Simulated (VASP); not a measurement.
# ZrTi2 (P6/mmm) in VASP: electric field gradients with PBEsol

Aim: the electric field gradients of ZrTi2 with PBEsol.

Everything below comes from runs of VASP 6.6.1. Logs are shortened: lines on timing, memory, paths and dates and some standing lists are left out, and cuts for length are marked.

## Step 1: The undisturbed crystal

It takes space group P6/mmm (No. 191, hexagonal). Conventional cell: a = 4.724 Å, b = 4.724 Å, c = 3.003 Å, α = 90.00°, β = 90.00°, γ = 120.00°. Zr (site symmetry 6/mmm) is surrounded by 2 Zr at 3.00 Å and 12 Ti at 3.11 Å. Around Ti (site symmetry -6m2) lie 5 Ti at 2.73 to 3.00 Å and 6 Zr at 3.11 Å.

The cell comes from a database or a generator and needn't be the stable form of this composition.

## Step 2: Electric field gradients, PBEsol (shortest bond scaled by 1, PAW files)

INCAR

```
SYSTEM = ZrTi2
PREC = Accurate ; ENCUT = 520
EDIFF = 1E-8 ; ISMEAR = -1
SIGMA = 0.05 ; LREAL = .FALSE.
LASPH = .TRUE. ; NELM = 100
ALGO = Normal ; ISIF = 2
LWAVE = .FALSE. ; LCHARG = .FALSE.
GGA = PS ; LEFG = .TRUE.
NBANDS = 25
```

KPOINTS

```
Automatic mesh
0
G
  7 7 10
  0 0 0
```

POSCAR

```
ZrTi2
1.0
    4.7244142807      0.0000000000      0.0000000000
   -2.3622071403      4.0914627851      0.0000000000
    0.0000000000      0.0000000000      3.0034453200
Zr Ti
1 2
Direct
    0.0000000000      0.0000000000      0.0000000000
    0.6666666667      0.3333333333      0.5000000000
    0.3333333333      0.6666666667      0.5000000000
```

Potentials or basis: VASP PAW PBE potentials, release 64 (Zr_sv, Ti_sv).

Run with:

```bash
$ cat potpaw_PBE.64/Zr_sv/POTCAR potpaw_PBE.64/Ti_sv/POTCAR > POTCAR
$ mpirun -np 1 vasp_std > vasp.out
```

OUTCAR:

```text
SYSTEM = ZrTi2
   PREC = Accurate
   ENCUT = 520
   EDIFF = 1E-8
   ISMEAR = -1
   LREAL = .FALSE.
   LASPH = .TRUE.
   NELM = 100
   ISIF = 2
   GGA = PS

 ion  position               nearest neighbor table
   1  0.000  0.000  0.000-   2 3.11   3 3.11   2 3.11   3 3.11   3 3.11   3 3.11   2 3.11   2 3.11
                             2 3.11   2 3.11   3 3.11   3 3.11
   2  0.667  0.333  0.500-   3 2.73   3 2.73   3 2.73   1 3.11   1 3.11   1 3.11   1 3.11   1 3.11
                             1 3.11
   3  0.333  0.667  0.500-   2 2.73   2 2.73   2 2.73   1 3.11   1 3.11   1 3.11   1 3.11   1 3.11
                             1 3.11

  LATTYP: Found a hexagonal cell.
 ALAT       =     4.7244142807
 C/A-ratio  =     0.6357286092

  Lattice vectors:

 A1 = (   4.7244142807,   0.0000000000,   0.0000000000)
 A2 = (  -2.3622071403,   4.0914627851,   0.0000000000)
 A3 = (   0.0000000000,   0.0000000000,   3.0034453200)

Analysis of symmetry for initial positions (statically):
=====================================================================
 Subroutine PRICEL returns:
 Original cell was already a primitive cell.

 Routine SETGRP: Setting up the symmetry group for a
 hexagonal supercell.

 Subroutine GETGRP returns: Found 24 space group operations
 (whereof 24 operations were pure point group operations)
 out of a pool of 24 trial point group operations.

The static configuration has the point symmetry D_6h.

Analysis of symmetry for dynamics (positions and initial velocities):
=====================================================================
 Subroutine PRICEL returns:
 Original cell was already a primitive cell.

 Routine SETGRP: Setting up the symmetry group for a
 hexagonal supercell.

 Subroutine GETGRP returns: Found 24 space group operations
 (whereof 24 operations were pure point group operations)
 out of a pool of 24 trial point group operations.

The dynamic configuration has the point symmetry D_6h.

 Subroutine INISYM returns: Found 24 space group operations
 (whereof 24 operations are pure point group operations),
 and found     1 'primitive' translations

----------------------------------------------------------------------------------------

                                     Primitive cell

  volume of cell :      58.0559

  direct lattice vectors                    reciprocal lattice vectors
     4.724414281  0.000000000  0.000000000     0.211666450  0.122205682  0.000000000
    -2.362207140  4.091462785  0.000000000     0.000000000  0.244411364  0.000000000
     0.000000000  0.000000000  3.003445320     0.000000000  0.000000000  0.332950959

  length of vectors
     4.724414281  4.724414281  3.003445320     0.244411364  0.244411364  0.332950959

  position of ions in fractional coordinates (direct lattice)
     0.000000000  0.000000000  0.000000000
     0.666666667  0.333333333  0.500000000
     0.333333333  0.666666667  0.500000000

  ion indices of the primitive-cell ions
   primitive index   ion index
                 1           1
                 2           2
                 3           3

----------------------------------------------------------------------------------------

 KPOINTS: Automatic mesh

Automatic generation of k-mesh.
 Grid dimensions read from file:
 generate k-points for:    7    7   10

 Generating k-lattice:

  Cartesian coordinates                     Fractional coordinates (reciprocal lattice)
     0.030238064  0.017457955  0.000000000     0.142857143  0.000000000  0.000000000
     0.000000000  0.034915909  0.000000000     0.000000000  0.142857143  0.000000000
     0.000000000  0.000000000  0.033295096     0.000000000  0.000000000  0.100000000

  Length of vectors
     0.034915909  0.034915909  0.033295096

  Shift w.r.t. Gamma in fractional coordinates (k-lattice)
     0.000000000  0.000000000  0.000000000

 Subroutine IBZKPT returns following result:
 ===========================================

 Found     48 irreducible k-points:

 Following reciprocal coordinates:
            Coordinates               Weight
  0.000000  0.000000  0.000000      1.000000
  0.142857  0.000000  0.000000      6.000000
  0.285714  0.000000  0.000000      6.000000
  0.428571  0.000000  0.000000      6.000000
  0.142857  0.142857  0.000000      6.000000
  0.285714  0.142857  0.000000     12.000000
[... 16 lines left out ...]
  0.428571  0.142857  0.200000     12.000000
  0.285714  0.285714  0.200000     12.000000
 [... further k-points ...]
   k-points           NKPTS =     48   k-points in BZ     NKDIM =     48   number of bands    NBANDS=     25
   number of dos      NEDOS =    301   number of ions     NIONS =      3
   total plane-waves  NPLWV =  31104
   dimension x,y,z NGX =    36 NGY =   36 NGZ =   24
   dimension x,y,z NGXF=    72 NGYF=   72 NGZF=   48
   ions per type =               1   2
   NGX,Y,Z   is equivalent  to a cutoff of  12.67, 12.67, 13.28 a.u.
   NGXF,Y,Z  is equivalent  to a cutoff of  25.34, 25.34, 26.57 a.u.
 SYSTEM =  ZrTi2
   PREC   = accura    normal or accurate (medium, high low for compatibility)
   ISTART =      0    job   : 0-new  1-cont  2-samecut
   ICHARG =      2    charge: 1-file 2-atom 10-const
   ISPIN  =      1    spin polarized calculation?
   LNONCOLLINEAR =      F non collinear calculations
   LSORBIT =      F    spin-orbit coupling
   LASPH  =      T    aspherical Exc in radial PAW
   ENCUT  =  520.0 eV  38.22 Ry    6.18 a.u.   8.78  8.78  5.58*2*pi/ulx,y,z
   NELM   =    100;   NELMIN=  2; NELMDL= -5     # of ELM steps
   EDIFF  = 0.1E-07   stopping-criterion for ELM
   LREAL  =      F    real-space projection
   EDIFFG = 0.1E-06   stopping-criterion for IOM
   NSW    =      0    number of steps for IOM
   IBRION =     -1    ionic relax: 0-MD 1-quasi-New 2-CG
   NFREE  =      0    steps in history (QN), initial steepest desc. (CG)
   ISIF   =      2    stress and relaxation
   ISYM   =      2    0-nonsym 1-usesym 2-fastsym
   POTIM  = 0.5000    time-step for ionic-motion
   TEBEG  =    0.0;   TEEND  =   0.0 temperature during run
   PSTRESS=    0.0 pullay stress
   NELECT =      36.0000    total number of electrons
   NUPDOWN=      -1.0000    fix difference up-down
   EMIN   =  10.00;   EMAX   =-10.00  energy-range for DOS
   EFERMI =   0.00;   METHOD = LEGACY
   ISMEAR =    -1;   SIGMA  =   0.05  broadening in eV -4-tet -1-fermi 0-gaus
   EFERMI_NEDOS =   21; number of points for ismear=-14 and -15
   IALGO  =     38    algorithm
   IMIX   =      4    mixing-type and parameters
     AMIX     =   0.40;   BMIX     =  1.00
     AMIX_MAG =   1.60;   BMIX_MAG =  1.00
  volume/ion in A,a.u.               =      19.35       130.59
  Fermi-wavevector in a.u.,A,eV,Ry     =   1.396026  2.638107 26.516246  1.948889
  Thomas-Fermi vector in A             =   2.519421
   LORBIT       =      0    0 simple, 1 ext, 2 COOP (PROOUT), +10 PAW based schemes
   GGA     = PS    functional components
   LHFCALC =     F    Hartree Fock is set to
   AEXX    =    0.0000 exact exchange contribution
   IVDW    =     0    specifies the selected vdW correction
   LEPSILON=     F    determine dielectric tensor
   LRPA    =     F    only Hartree local field effects (RPA)
 non-spin polarized calculation
  energy-cutoff  :      520.00
  volume of cell :       58.06
 maximum number of plane-waves:      1577
 NGX is ok and might be reduce to    36
   NGX = 17   NGY = 17   NGZ = 11

 number of electron      36.0000002 magnetization

 Free energy of the ion-electron system (eV)
  ---------------------------------------------------
  ext. energy  EPLUGINS =         0.00000000
  ---------------------------------------------------
  free energy    TOTEN  =       -25.66836192 eV

  energy without entropy =      -25.64259751  energy(sigma->0) =      -25.65547971

 E-fermi :   8.4016     XC(G=0): -11.4545

 val. band max:        8.3904848954   @ k =   0.2857   0.2857   0.4000
 cond. band min:       8.4250297493   @ k =   0.2857   0.1429   0.0000
 fundamental gap:      0.0345448539
 Fermi energy:         8.4016134486

 k-point     1 :       0.0000    0.0000    0.0000
  band No.  band energies     occupation
      1     -48.1500      2.00000
      2     -48.0217      2.00000
      3     -40.0794      2.00000
      4     -24.6465      2.00000
      5     -24.6465      2.00000
      6     -24.3790      2.00000
[... 661 lines left out ...]
     24      10.8453      0.00000
     25      10.9165      0.00000

 [... further k-points ...]

------------------------ aborting loop because EDIFF is reached ----------------------------------------

  FORCE on cell =-STRESS in cart. coord.  units (eV):
  Direction    XX          YY          ZZ          XY          YZ          ZX
  --------------------------------------------------------------------------------------
  -------------------------------------------------------------------------------------
  Total       -1.5562007     -1.5562007     -1.2332144     -0.0000000      0.0000000      0.0000000
  in kB      -42.9467087    -42.9467087    -34.0332073     -0.0000000      0.0000000      0.0000000
  external PRESSURE =     -39.9755416 kB  Pullay stress =       0.0000000 kB

 VOLUME and BASIS-vectors are now :
 -----------------------------------------------------------------------------
  energy-cutoff  :      520.00
  volume of cell :       58.06
      direct lattice vectors                 reciprocal lattice vectors
     4.724414281  0.000000000  0.000000000     0.211666450  0.122205682  0.000000000
    -2.362207140  4.091462785  0.000000000     0.000000000  0.244411364  0.000000000
     0.000000000  0.000000000  3.003445320     0.000000000  0.000000000  0.332950959

 POSITION                                       TOTAL-FORCE (eV/Angst)
 -----------------------------------------------------------------------------------
      0.00000      0.00000      0.00000         0.000000      0.000000      0.000000
      2.36221      1.36382      1.50172         0.000000      0.000000      0.000000
     -0.00000      2.72764      1.50172        -0.000000     -0.000000     -0.000000
 -----------------------------------------------------------------------------------
    total drift:                                0.000000      0.000000     -0.000000

  FREE ENERGIE OF THE ION-ELECTRON SYSTEM (eV)
  ---------------------------------------------------
  free  energy   TOTEN  =       -25.6683619161 eV

  energy  without entropy=      -25.6425975066  energy(sigma->0) =      -25.65547971

 Electric field gradients (V/A^2)
---------------------------------------------------------------------
 ion       V_xx      V_yy      V_zz      V_xy      V_xz      V_yz
---------------------------------------------------------------------
   1       9.306     9.306   -18.612     0.000    -0.000    -0.000
   2       4.200     4.201    -8.401     0.001     0.000    -0.000
   3       4.200     4.201    -8.401     0.001     0.000    -0.000
---------------------------------------------------------------------

 Electric field gradients after diagonalization (V/A^2)
 (convention: |V_zz| > |V_xx| > |V_yy|)
----------------------------------------------------------------------
 ion       V_xx      V_yy      V_zz     asymmetry (V_yy - V_xx)/ V_zz
----------------------------------------------------------------------
   1       9.306     9.306   -18.612       0.000
   2       4.202     4.199    -8.401       0.000
   3       4.202     4.199    -8.401       0.000
----------------------------------------------------------------------

           NMR quadrupolar parameters

 Cq : quadrupolar parameter    Cq=e*Q*V_zz/h
 eta: asymmetry parameters     (V_yy - V_xx)/ V_zz
 Q  : nuclear electric quadrupole moment in mb (millibarn)
----------------------------------------------------------------------
 ion       Cq(MHz)       eta       Q (mb)
----------------------------------------------------------------------
   1      -0.045       0.000       1.000
   2      -0.020       0.000       1.000
   3      -0.020       0.000       1.000
----------------------------------------------------------------------
```

Run time: 64 s. Hardware: 1 thread of AMD EPYC 9R14 (Zen 4), shared host; peak memory 0.19 GiB.

Results:

```
Free energy            : -25.6684 eV
Pressure               : -4.0 GPa
Band gap on the k mesh : none (metal or under the smearing width)
```

Levels at points of the mesh, in eV from the Fermi level:
| k point | band 15 | band 16 | band 17 | band 18 | band 19 | band 20 | band 21 | band 22 |
| --- | --- | --- | --- | --- | --- | --- | --- | --- |
| (0.00, 0.00, 0.00) | -0.97 | -0.97 | -0.30 | -0.30 | -0.04 | 0.88 | 1.37 | 1.37 |
| (0.00, 0.00, 0.50) | -2.09 | -2.02 | -2.02 | -2.02 | 0.99 | 0.99 | 1.16 | 1.16 |

Electric field gradients, principal values (V/Å²):
| atom | Vxx | Vyy | Vzz |
| --- | --- | --- | --- |
| 1 Zr | 9.306 | 9.306 | -18.612 |
| 2 Ti | 4.199 | 4.202 | -8.401 |
| 3 Ti | 4.199 | 4.202 | -8.401 |

Caveat: the PAW data sets were made with another functional, which shifts forces and pressure a little.
